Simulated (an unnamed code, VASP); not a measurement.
# Cross-check of C62N between VASP and the unnamed code, part 2 of 2

Aim: how closely do two programs agree when they are given the same cell, functional and k mesh? Of the first pair: The structure shown is the start of the unnamed-code relaxation below; VASP solves that cell, so the two are compared at the walk's first step.

VASP 6.6.1 and the unnamed code.

So far. Step 3 (VASP: single point, r2SCAN, start cell, pair 1): The run ends at a pressure of 5.66 GPa, with forces up to 3.0 eV/Å.

## Step 6: VASP: single point, r2SCAN, relaxed atoms in a fixed cell, pair 2

Level of this step: r2SCAN, spin-polarised from a ferromagnetic start; plane waves and PAW (C, N) (VASP).

The same cell, functional, mesh and smearing now go to VASP, with its own data sets.

The input, INCAR:

```
SYSTEM = C62N
PREC = Accurate
ENCUT = 580
EDIFF = 1E-06
NELM = 200
ISMEAR = -1
SIGMA = 0.01
LREAL = Auto
ALGO = Normal
METAGGA = R2SCAN
LASPH = .TRUE.
NELECT = 254
NBANDS = 176
ISPIN = 2
MAGMOM = 0 0 0 0 0 0 0 0.01 0.01 0.01 -0 -0.01 -0.01 -0 0.01 0 0.01 0.01 -0.01 -0 -0.01 -0 0.02 0.02 0.27 0.02 -0 -0 -0.01 0.01 0.01 0.01 0 0.01 -0.01 -0.01 -0 -0 0.02 0.27 0.02 0.02 -0 -0.01 -0 0.01 0.27 0.02 0.02 0.02 -0.01 -0 -0 0.01 0.01 0.01 0.01 0 -0 -0 -0 -0 -0
LORBIT = 11
LWAVE = .FALSE.
LCHARG = .FALSE.
ISIF = 2
ISYM = 0
NUPDOWN = 2
GGA_COMPAT = .FALSE.
LMIXTAU = .TRUE.
NCORE = 2
```

The input, POSCAR:

```
C62N
1.0
    7.1205398200      0.0000000000      0.0000000000
    0.0000000000      7.1205398200      0.0000000000
    0.0000000000      0.0000000000      7.1205398200
C N
62 1
Direct
    0.9987342096      0.9984984462      0.2497303434
    0.9987405786      0.2493888484      0.9988438356
    0.2496246118      0.9985048152      0.9988438356
    0.1257060953      0.1254703318      0.3692955869
    0.1257292881      0.3689406352      0.1258218540
    0.3691763986      0.1254935247      0.1258218540
    0.0001460169      0.9999102535      0.7492359046
    0.0020865196      0.2509688105      0.4979271400
    0.2512045739      0.0018507561      0.4979271400
    0.2504481615      0.2502123981      0.7489283667
    0.1251304486      0.1248946852      0.8741147015
    0.1277980892      0.3762138685      0.6233346079
    0.3764496319      0.1275623258      0.6233346079
    0.3753007684      0.3750650050      0.8753800951
    0.0020870629      0.4975896011      0.2513080489
    0.0001497097      0.7488892915      0.0002490076
    0.2512081669      0.4975900510      0.0021868336
    0.2504513083      0.7485986415      0.2505528411
    0.1278065677      0.6229888090      0.3765446357
    0.1251276142      0.8737728285      0.1252257107
    0.3764479699      0.6229950630      0.1279040191
    0.3753036903      0.8750430072      0.3754009723
    0.9996683676      0.4991466812      0.7507083793
    0.9996656546      0.7503653400      0.4994867899
    0.2446204532      0.5083655652      0.5087067242
    0.2510463527      0.7507288311      0.7510651969
    0.1255392235      0.6238804055      0.8761937697
    0.1255377636      0.8758543761      0.6242191829
    0.3743501334      0.6245827727      0.6249210930
    0.3748099985      0.8751091409      0.8754468177
    0.4978253645      0.0018512995      0.2513080489
    0.4978258145      0.2509724034      0.0021868336
    0.7491250550      0.9999139464      0.0002490076
    0.7488344050      0.2502155449      0.2505528411
    0.6232245724      0.1275708043      0.3765446357
    0.6232308264      0.3762122065      0.1279040191
    0.8740085919      0.1248918508      0.1252257107
    0.8752787706      0.3750679268      0.3754009723
    0.4993824446      0.9994326042      0.7507083793
    0.5086013287      0.2443846898      0.5087067242
    0.7506011034      0.9994298912      0.4994867899
    0.7509645945      0.2508105893      0.7510651969
    0.6241161689      0.1253034600      0.8761937697
    0.6248185361      0.3741143699      0.6249210930
    0.8760901395      0.1253020002      0.6242191829
    0.8753449043      0.3745742351      0.8754468177
    0.5085995854      0.5083638220      0.2447238587
    0.4993834912      0.7503668928      0.9997705384
    0.7506026562      0.4991477277      0.9997705384
    0.7509640184      0.7507282550      0.2511439071
    0.6248173566      0.6245815932      0.3744576443
    0.6241174863      0.8758522823      0.1256434890
    0.8760880457      0.6238817228      0.1256434890
    0.8753424348      0.8751066714      0.3749148653
    0.4999337296      0.4996979662      0.7498032823
    0.4999366575      0.7494652425      0.5000363168
    0.7497010059      0.4997008941      0.5000363168
    0.7498157464      0.7495799830      0.7499213051
    0.6250153297      0.6247795663      0.8753571503
    0.6250135801      0.8750204412      0.6251191418
    0.8752562046      0.6247778167      0.6251191418
    0.8749877220      0.8747519586      0.8750955153
    0.2392358657      0.2390001023      0.2394106006
```

The input, KPOINTS:

```
Points of the shifted mesh
1
Reciprocal
 0.2500000000  0.2500000000  0.2500000000 1
```

PAW data sets: C and N (PBE family, release 64).

Launch:

```sh
$ mpirun -np 8 vasp_std
```

Output:

```text
[banner, memory and clock lines left out]
running    8 mpi-ranks, on    1 nodes
[...]
[... a notice as in an earlier step ...]

 LDA part: xc-table for (None), standard interpolation
 POSCAR, INCAR and KPOINTS ok, starting setup
[...]
entering main loop
       N       E                     dE             d eps       ncg     rms          rms(c)
DAV:   1     0.819627241642E+03    0.81963E+03   -0.14819E+05   704   0.159E+03
DAV:   2    -0.599755303573E+03   -0.14194E+04   -0.13478E+04   856   0.303E+02
DAV:   3    -0.674595650912E+03   -0.74840E+02   -0.74043E+02   896   0.653E+01
DAV:   4    -0.676043663824E+03   -0.14480E+01   -0.14424E+01   920   0.889E+00
DAV:   5    -0.676069623211E+03   -0.25959E-01   -0.25922E-01   880   0.122E+00BRMIX: very serious problems
 the old and the new charge density differ
 old charge density:   253.00000 new  254.00000
    0.294E+01
DAV:   6    -0.628726236656E+03    0.47343E+02   -0.18234E+01   832   0.109E+01    0.212E+01
DAV:   7    -0.580498982617E+03    0.48227E+02   -0.55891E+00   840   0.747E+00    0.596E+00
DAV:   8    -0.600410802839E+03   -0.19912E+02   -0.15724E+01   808   0.100E+01    0.454E+00
DAV:   9    -0.599010939815E+03    0.13999E+01   -0.74283E-01   840   0.254E+00    0.412E+00
[...]
DAV:  18    -0.601947751994E+03   -0.26055E-04   -0.22070E-05   816   0.157E-02    0.950E-03
DAV:  19    -0.601947760498E+03   -0.85040E-05   -0.47916E-06   824   0.605E-03    0.801E-03
DAV:  20    -0.601947759839E+03    0.65956E-06   -0.33082E-07   456   0.183E-03
   1 F= -.60194776E+03 E0= -.60194776E+03  d E =-.335555E-14  mag=     2.0000
```

OUTCAR, selected parts (step 6):

```text
  FREE ENERGIE OF THE ION-ELECTRON SYSTEM (eV)
  ---------------------------------------------------
  free  energy   TOTEN  =      -601.9477598387 eV

  energy  without entropy=     -601.9477598387  energy(sigma->0) =     -601.94775984

 magnetization (x)
# of ion       s       p       d       tot
------------------------------------------
    1        0.000   0.002   0.000   0.002
    2        0.000   0.002   0.000   0.002
    3        0.000   0.002   0.000   0.002
    4        0.000   0.001   0.000   0.001
    5        0.000   0.001   0.000   0.001
    6        0.000   0.001   0.000   0.001
    7        0.000   0.004   0.000   0.004
    8        0.001   0.006   0.000   0.008
    9        0.001   0.006   0.000   0.008
   10        0.001   0.008   0.000   0.009
   11       -0.000  -0.001   0.000  -0.002
   12       -0.003  -0.007   0.000  -0.010
   13       -0.003  -0.007   0.000  -0.010
[...]
--------------------------------------------------
tot          0.170   1.151   0.000   1.321

[... 1 part as in an earlier step ...]
```

The run ends at a pressure of 6.66 GPa, with forces up to 0.045 eV/Å.

## Step 7: Differences

What differs besides the data sets and the points named for the pairs above, as far as they apply: site moments are counted in spheres of each program's own size. Total energies have different zeros and are not compared.

Compared:

```csv
quantity,unnamed code,VASP,difference
"total moment, fixed by the input (μB)",2.00,2.00,0.00
moment on C25 (μB),0.27,0.36,-0.09
moment on C40 (μB),0.27,0.36,-0.09
moment on C47 (μB),0.27,0.36,-0.09
```

The largest component of a force difference here is 36 meV/Å. The cell carries a charge of -1 e against a uniform background, so its pressure also hangs on how the neutralising background is counted, and in a defect's cell a gap may be the spacing between its levels.

## Step 8: unnamed code: single point, r2SCAN, pair 3

With cell and atoms fixed, the geometry can't cause a difference; cores, projectors, grids and the points listed under the comparison can.

The cell is taken from a series of runs on this material, whose earlier steps may have relaxed, scaled, displaced or heated it; both programs get it as it stands.

The input, input.yaml:

```yaml
crystal:
  lattice:
    - [7.12053982, 0.0, 0.0]
    - [0.0, 7.12053982, 0.0]
    - [0.0, 0.0, 7.12053982]
  atoms:
    - { symbol: C, position: [-0.001267291, -0.001500053, 0.249730343] }
    - { symbol: C, position: [-0.001255826, 0.24938965, -0.001157722] }
    - { symbol: C, position: [0.249623811, -0.001498781, -0.001154607] }
    - { symbol: "N", position: [0.239235866, 0.239000102, 0.239410601] }
    - { symbol: C, position: [0.125709461, 0.125466967, 0.369295587] }
    - { symbol: C, position: [0.125724771, 0.368948067, 0.125819696] }
    - { symbol: C, position: [0.369168967, 0.125498042, 0.125824012] }
    - { symbol: C, position: [0.000148377, -9.2107e-05, 0.749235905] }
    - { symbol: C, position: [0.002088138, 0.250965839, 0.497925944] }
    - { symbol: C, position: [0.251207545, 0.001849137, 0.497928336] }
    - { symbol: C, position: [0.250447935, 0.250212625, 0.748928367] }
    - { symbol: C, position: [0.125134254, 0.12489088, 0.874114702] }
    - { symbol: C, position: [0.12780434, 0.376210481, 0.623331075] }
    - { symbol: C, position: [0.376453019, 0.127556075, 0.623338141] }
    - { symbol: C, position: [0.37529684, 0.375068933, 0.875380095] }
    - { symbol: C, position: [0.002082124, 0.497591334, 0.25130636] }
    - { symbol: C, position: [0.000150221, 0.748887395, 0.000247825] }
    - { symbol: C, position: [0.251206706, 0.497590213, 0.002185847] }
    - { symbol: C, position: [0.250451138, 0.748599938, 0.250552056] }
    - { symbol: C, position: [0.127804522, 0.622992145, 0.376546601] }
    - { symbol: C, position: [0.125127703, 0.873773418, 0.125228099] }
    - { symbol: C, position: [0.376449751, 0.622994192, 0.127904716] }
    - { symbol: C, position: [0.375305822, 0.875042083, 0.37540379] }
    - { symbol: C, position: [-0.00033233, 0.499145272, 0.750706405] }
    - { symbol: C, position: [-0.000335005, 0.750364336, 0.499485248] }
    - { symbol: C, position: [0.244623258, 0.508364463, 0.508702351] }
    - { symbol: C, position: [0.251043915, 0.750726899, 0.751065077] }
    - { symbol: C, position: [0.125537909, 0.623881182, 0.876192772] }
    - { symbol: C, position: [0.125541397, 0.875853341, 0.62421761] }
    - { symbol: C, position: [0.374353269, 0.624580628, 0.624917754] }
    - { symbol: C, position: [0.374809228, 0.875109347, 0.875445846] }
    - { symbol: C, position: [0.497823631, 0.001856238, 0.251309738] }
    - { symbol: C, position: [0.497825652, 0.250973864, 0.00218782] }
    - { symbol: C, position: [0.749126952, -8.6564e-05, 0.00025019] }
    - { symbol: C, position: [0.748833108, 0.250215715, 0.250553626] }
    - { symbol: C, position: [0.623221236, 0.12757285, 0.37654267] }
    - { symbol: C, position: [0.623231697, 0.376210425, 0.127903322] }
    - { symbol: C, position: [0.874008003, 0.124891762, 0.125223323] }
    - { symbol: C, position: [0.875279695, 0.375065795, 0.375398155] }
    - { symbol: C, position: [0.499383853, -0.000566698, 0.750710354] }
    - { symbol: C, position: [0.508602431, 0.244381885, 0.508711098] }
    - { symbol: C, position: [0.750602107, -0.000569449, 0.499488332] }
    - { symbol: C, position: [0.750966527, 0.250813027, 0.751065316] }
    - { symbol: C, position: [0.624115392, 0.125304774, 0.876194768] }
    - { symbol: C, position: [0.624820681, 0.374111234, 0.624924432] }
    - { symbol: C, position: [0.876091174, 0.125298367, 0.624220756] }
    - { symbol: C, position: [0.875344699, 0.374575006, 0.875447789] }
    - { symbol: C, position: [0.508599074, 0.508364333, 0.244723859] }
    - { symbol: C, position: [0.499382442, 0.750366288, -0.000228966] }
    - { symbol: C, position: [0.750603261, 0.499148777, -0.000229957] }
    - { symbol: C, position: [0.750962304, 0.75072997, 0.251143907] }
    - { symbol: C, position: [0.624816056, 0.624582894, 0.374457644] }
    - { symbol: C, position: [0.624115023, 0.875853067, 0.1256447] }
    - { symbol: C, position: [0.876087261, 0.623884187, 0.125642278] }
    - { symbol: C, position: [0.8753418, 0.875107306, 0.374914865] }
    - { symbol: C, position: [0.499934345, 0.499697351, 0.749803282] }
    - { symbol: C, position: [0.499940884, 0.749459458, 0.500039007] }
    - { symbol: C, position: [0.74970679, 0.499696667, 0.500033627] }
    - { symbol: C, position: [0.749814117, 0.749581613, 0.749921305] }
    - { symbol: C, position: [0.625016133, 0.624778763, 0.87535715] }
    - { symbol: C, position: [0.625013612, 0.875017997, 0.625119262] }
    - { symbol: C, position: [0.875258648, 0.624777784, 0.625119021] }
    - { symbol: C, position: [0.874984088, 0.874755593, 0.875095515] }
total_charge: -1
basis:
  ecutwfc: 500
  xc_grid: 2
hamiltonian:
  xc: r2scan
kpoints:
  mp_grid: { grid: [2, 2, 2], shift: [0.5, 0.5, 0.5] }
magnetization:
  spin_polarized: true
  initial_magnetization: 2
  spin_locking: { lock_magnetization: hard }
scf:
  occupations: { method: fermi_dirac, width: 0.01 }
  max_iter: 120
output:
  forces: true
  efg: {}
  eigenvalues: true
checkpoint:
  read: "../relax.run"
```

Launch:

```sh
$ dft run input.yaml --threads 2 --pin off --max-ram 3768MiB --backend cpu --events-out ev --progress --plain --runs-dir out
```

Output:

```text
Warning: the atoms were moved onto the symmetric positions of the space group found under crystal.symmetry.tolerance 1.0e-5 (fractional; no operation is sought that the atoms, as they stand in a round, miss by more than twice it, and no atom is moved by as much as it), and the run uses the moved positions. Before a round's move an operation carried an atom to 1.32e-4 Å from where it should land, the largest such dist [...]
[...]
atom  58  C  V_zz =    +0.223100   η = 0.0479   by run symmetry: allowed
[...]
atom  59  C  V_zz =    +0.107526   η = 0.0028   by run symmetry: allowed
[...]
atom  60  C  V_zz =    -0.150665   η = 0.1073   by run symmetry: allowed
[...]
atom  61  C  V_zz =    -0.150764   η = 0.1093   by run symmetry: allowed
[...]
atom  62  C  V_zz =    -0.150764   η = 0.1093   by run symmetry: allowed
[...]
atom  63  C  V_zz =    -0.093486   η = 0.0019   by run symmetry: allowed
[...]
--- Band table (eV; the first three rows and the last of 6) ---
[...]
```

Run time: 94 s. Hardware: 2 threads of Arm Neoverse V1, shared host; peak memory 1.5 GiB.

## Step 9: VASP: single point, r2SCAN, pair 3

The same cell, functional, mesh and smearing now go to VASP, with its own data sets.

The input, INCAR:

```
SYSTEM = C62N
PREC = Accurate
ENCUT = 580
EDIFF = 1E-06
NELM = 200
ISMEAR = -1
SIGMA = 0.01
LREAL = Auto
ALGO = Normal
METAGGA = R2SCAN
LASPH = .TRUE.
NELECT = 254
NBANDS = 176
ISPIN = 2
MAGMOM = 0 0 0 0 0 0 0 0.01 0.01 0.01 -0 -0.01 -0.01 -0 0.01 0 0.01 0.01 -0.01 -0 -0.01 -0 0.02 0.02 0.27 0.02 -0 -0 -0.01 0.01 0.01 0.01 0 0.01 -0.01 -0.01 -0 -0 0.02 0.27 0.02 0.02 -0 -0.01 -0 0.01 0.27 0.02 0.02 0.02 -0.01 -0 -0 0.01 0.01 0.01 0.01 0 -0 -0 -0 -0 0
LORBIT = 11
LWAVE = .FALSE.
LCHARG = .FALSE.
ISIF = 2
ISYM = 2
NUPDOWN = 2
GGA_COMPAT = .FALSE.
LMIXTAU = .TRUE.
KPAR = 2
```

POSCAR, as its differences from that of step 6:

```diff
@@ -2,5 +2,5 @@
 1.0
-    7.1205398200      0.0000000000      0.0000000000
-    0.0000000000      7.1205398200      0.0000000000
-    0.0000000000      0.0000000000      7.1205398200
+    7.1205398235      0.0000000000      0.0000000000
+    0.0000000000      7.1205398235      0.0000000000
+    0.0000000000      0.0000000000      7.1205398235
 C N
```

The input, KPOINTS:

```
Points of the shifted mesh
8
Reciprocal
 0.2500000000  0.2500000000  0.2500000000 1
 0.2500000000  0.2500000000  0.7500000000 1
 0.2500000000  0.7500000000  0.2500000000 1
 0.2500000000  0.7500000000  0.7500000000 1
 0.7500000000  0.2500000000  0.2500000000 1
 0.7500000000  0.2500000000  0.7500000000 1
 0.7500000000  0.7500000000  0.2500000000 1
 0.7500000000  0.7500000000  0.7500000000 1
```

Launch:

```sh
$ mpirun -np 8 vasp_std
```

Output:

```text
[banner, memory and clock lines left out]
running    8 mpi-ranks, on    1 nodes
[...]
|                                                                             |
|           W    W    AA    RRRRR   N    N  II  N    N   GGGG   !!!           |
|           W    W   A  A   R    R  NN   N  II  NN   N  G    G  !!!           |
|           W    W  A    A  R    R  N N  N  II  N N  N  G       !!!           |
|           W WW W  AAAAAA  RRRRR   N  N N  II  N  N N  G  GGG   !            |
|           WW  WW  A    A  R   R   N   NN  II  N   NN  G    G                |
|           W    W  A    A  R    R  N    N  II  N    N   GGGG   !!!           |
|                                                                             |
|     For optimal performance we recommend to set                             |
|       NCORE = 2 up to number-of-cores-per-socket                            |
|     NCORE specifies how many cores store one orbital (NPAR=cpu/NCORE).      |
|     This setting can greatly improve the performance of VASP for DFT.       |
[...]
DAV:   2    -0.598626992419E+03   -0.14236E+04   -0.13467E+04  6872   0.304E+02
DAV:   3    -0.674337316354E+03   -0.75710E+02   -0.74905E+02  7144   0.657E+01
DAV:   4    -0.675799585398E+03   -0.14623E+01   -0.14561E+01  7232   0.894E+00
DAV:   5    -0.675831398533E+03   -0.31813E-01   -0.31762E-01  7040   0.130E+00BRMIX: very serious problems
 the old and the new charge density differ
 old charge density:   253.00000 new  254.00000
BRMIX: very serious problems
 the old and the new charge density differ
 old charge density:   253.00000 new  254.00000
    0.294E+01
DAV:   6    -0.628461459442E+03    0.47370E+02   -0.18135E+01  6584   0.108E+01    0.213E+01
DAV:   7    -0.580110627941E+03    0.48351E+02   -0.55692E+00  6864   0.748E+00    0.594E+00
DAV:   8    -0.600171981655E+03   -0.20061E+02   -0.15651E+01  6496   0.100E+01    0.453E+00
DAV:   9    -0.598664220044E+03    0.15078E+01   -0.75725E-01  6640   0.258E+00    0.409E+00
[...]
DAV:  18    -0.601679183504E+03   -0.28570E-04   -0.22442E-05  6496   0.157E-02    0.112E-02
DAV:  19    -0.601679190978E+03   -0.74737E-05   -0.41845E-06  6456   0.570E-03    0.785E-03
DAV:  20    -0.601679190457E+03    0.52054E-06   -0.31115E-07  3648   0.179E-03
   1 F= -.60167919E+03 E0= -.60167919E+03  d E =-.249683E-11  mag=     2.0000
```

OUTCAR, selected parts (step 9):

```text
  FREE ENERGIE OF THE ION-ELECTRON SYSTEM (eV)
  ---------------------------------------------------
  free  energy   TOTEN  =      -601.6791904574 eV

  energy  without entropy=     -601.6791904574  energy(sigma->0) =     -601.67919046

 magnetization (x)
# of ion       s       p       d       tot
------------------------------------------
    1        0.000   0.002   0.000   0.002
    2        0.000   0.002   0.000   0.002
    3        0.000   0.002   0.000   0.002
    4        0.000   0.001   0.000   0.001
    5        0.000   0.001   0.000   0.001
    6        0.000   0.001   0.000   0.001
    7        0.001   0.003   0.000   0.004
    8        0.001   0.006   0.000   0.008
    9        0.001   0.006   0.000   0.008
   10        0.001   0.008   0.000   0.009
   11       -0.000  -0.001   0.000  -0.002
   12       -0.002  -0.009   0.000  -0.011
   13       -0.002  -0.009   0.000  -0.011
[...]
--------------------------------------------------
tot          0.191   1.106   0.000   1.297

[... 1 further part left out ...]
```

The run ends at a pressure of 6.73 GPa, with forces up to 0.20 eV/Å.

## Step 10: Side by side

The two programs side by side:

```csv
quantity,unnamed code,VASP,difference
"total moment, fixed by the input (μB)",2.00,2.00,0.00
moment on C25 (μB),0.27,0.36,-0.09
moment on C40 (μB),0.27,0.36,-0.09
moment on C47 (μB),0.27,0.36,-0.09
```

Forces on 7 of the 63 atoms, those with the largest forces and the largest differences (eV/Å; atoms numbered as in POSCAR):

```csv
atom,"unnamed code x, y, z","VASP x, y, z"
C4,"-0.104, -0.104, 0.061","-0.112, -0.112, 0.096"
C5,"-0.108, 0.061, -0.100","-0.115, 0.096, -0.106"
C6,"0.061, -0.108, -0.100","0.096, -0.115, -0.106"
C25,"0.187, 0.013, 0.012","0.204, -0.012, -0.012"
C40,"0.013, 0.187, 0.012","-0.012, 0.204, -0.012"
C47,"0.013, 0.013, 0.188","-0.011, -0.011, 0.204"
C55,"0.070, 0.070, 0.074","0.073, 0.073, 0.073"
```

The forces differ by 7.6 meV/Å r.m.s., which is 12.0 % of the r.m.s. force of 0.064 eV/Å (both taken over all components). The cell carries a charge of -1 e against a uniform background, so its pressure also hangs on how the neutralising background is counted, and in a defect's cell a gap may be the spacing between its levels.

## Step 11: Results

```yaml
r_m_s_force_difference_single_point_r2scan_start_cell_pair_1: 1.0 % of the r.m.s. force
difference_in_moment_on_c25_single_point_r2scan_relaxed_atoms_in_a_fixed_cell_pair_2: -0.090 μB
r_m_s_force_difference_single_point_r2scan_relaxed_atoms_in_a_fixed_cell_pair_2: 7.7 meV/Å
r_m_s_force_difference_single_point_r2scan_pair_3: 7.6 meV/Å
```

The r.m.s. force difference is 7.7 meV/Å (single point, r2SCAN, relaxed atoms in a fixed cell, pair 2), within the 12 meV/Å picked in this series as the mark of a large difference. Such differences can come from data sets, numerical settings and the points named under the comparisons, not from the functional's error against experiment.

[Lines on the potential files, build, host, timing and source positions are cut from VASP's logs without a mark.]

[Logs are printed without paths, hosts, clocks, repeated set-up lines and the standing remarks that a program may print on its own settings, such as how far it seeks lower states.]

[Hosts, paths, dates, database ids (printed as entryN), source tags and the programs' standing remarks are cut or masked in the printed files.]

[VASP runs that did not converge can be left out without a line of their own.]
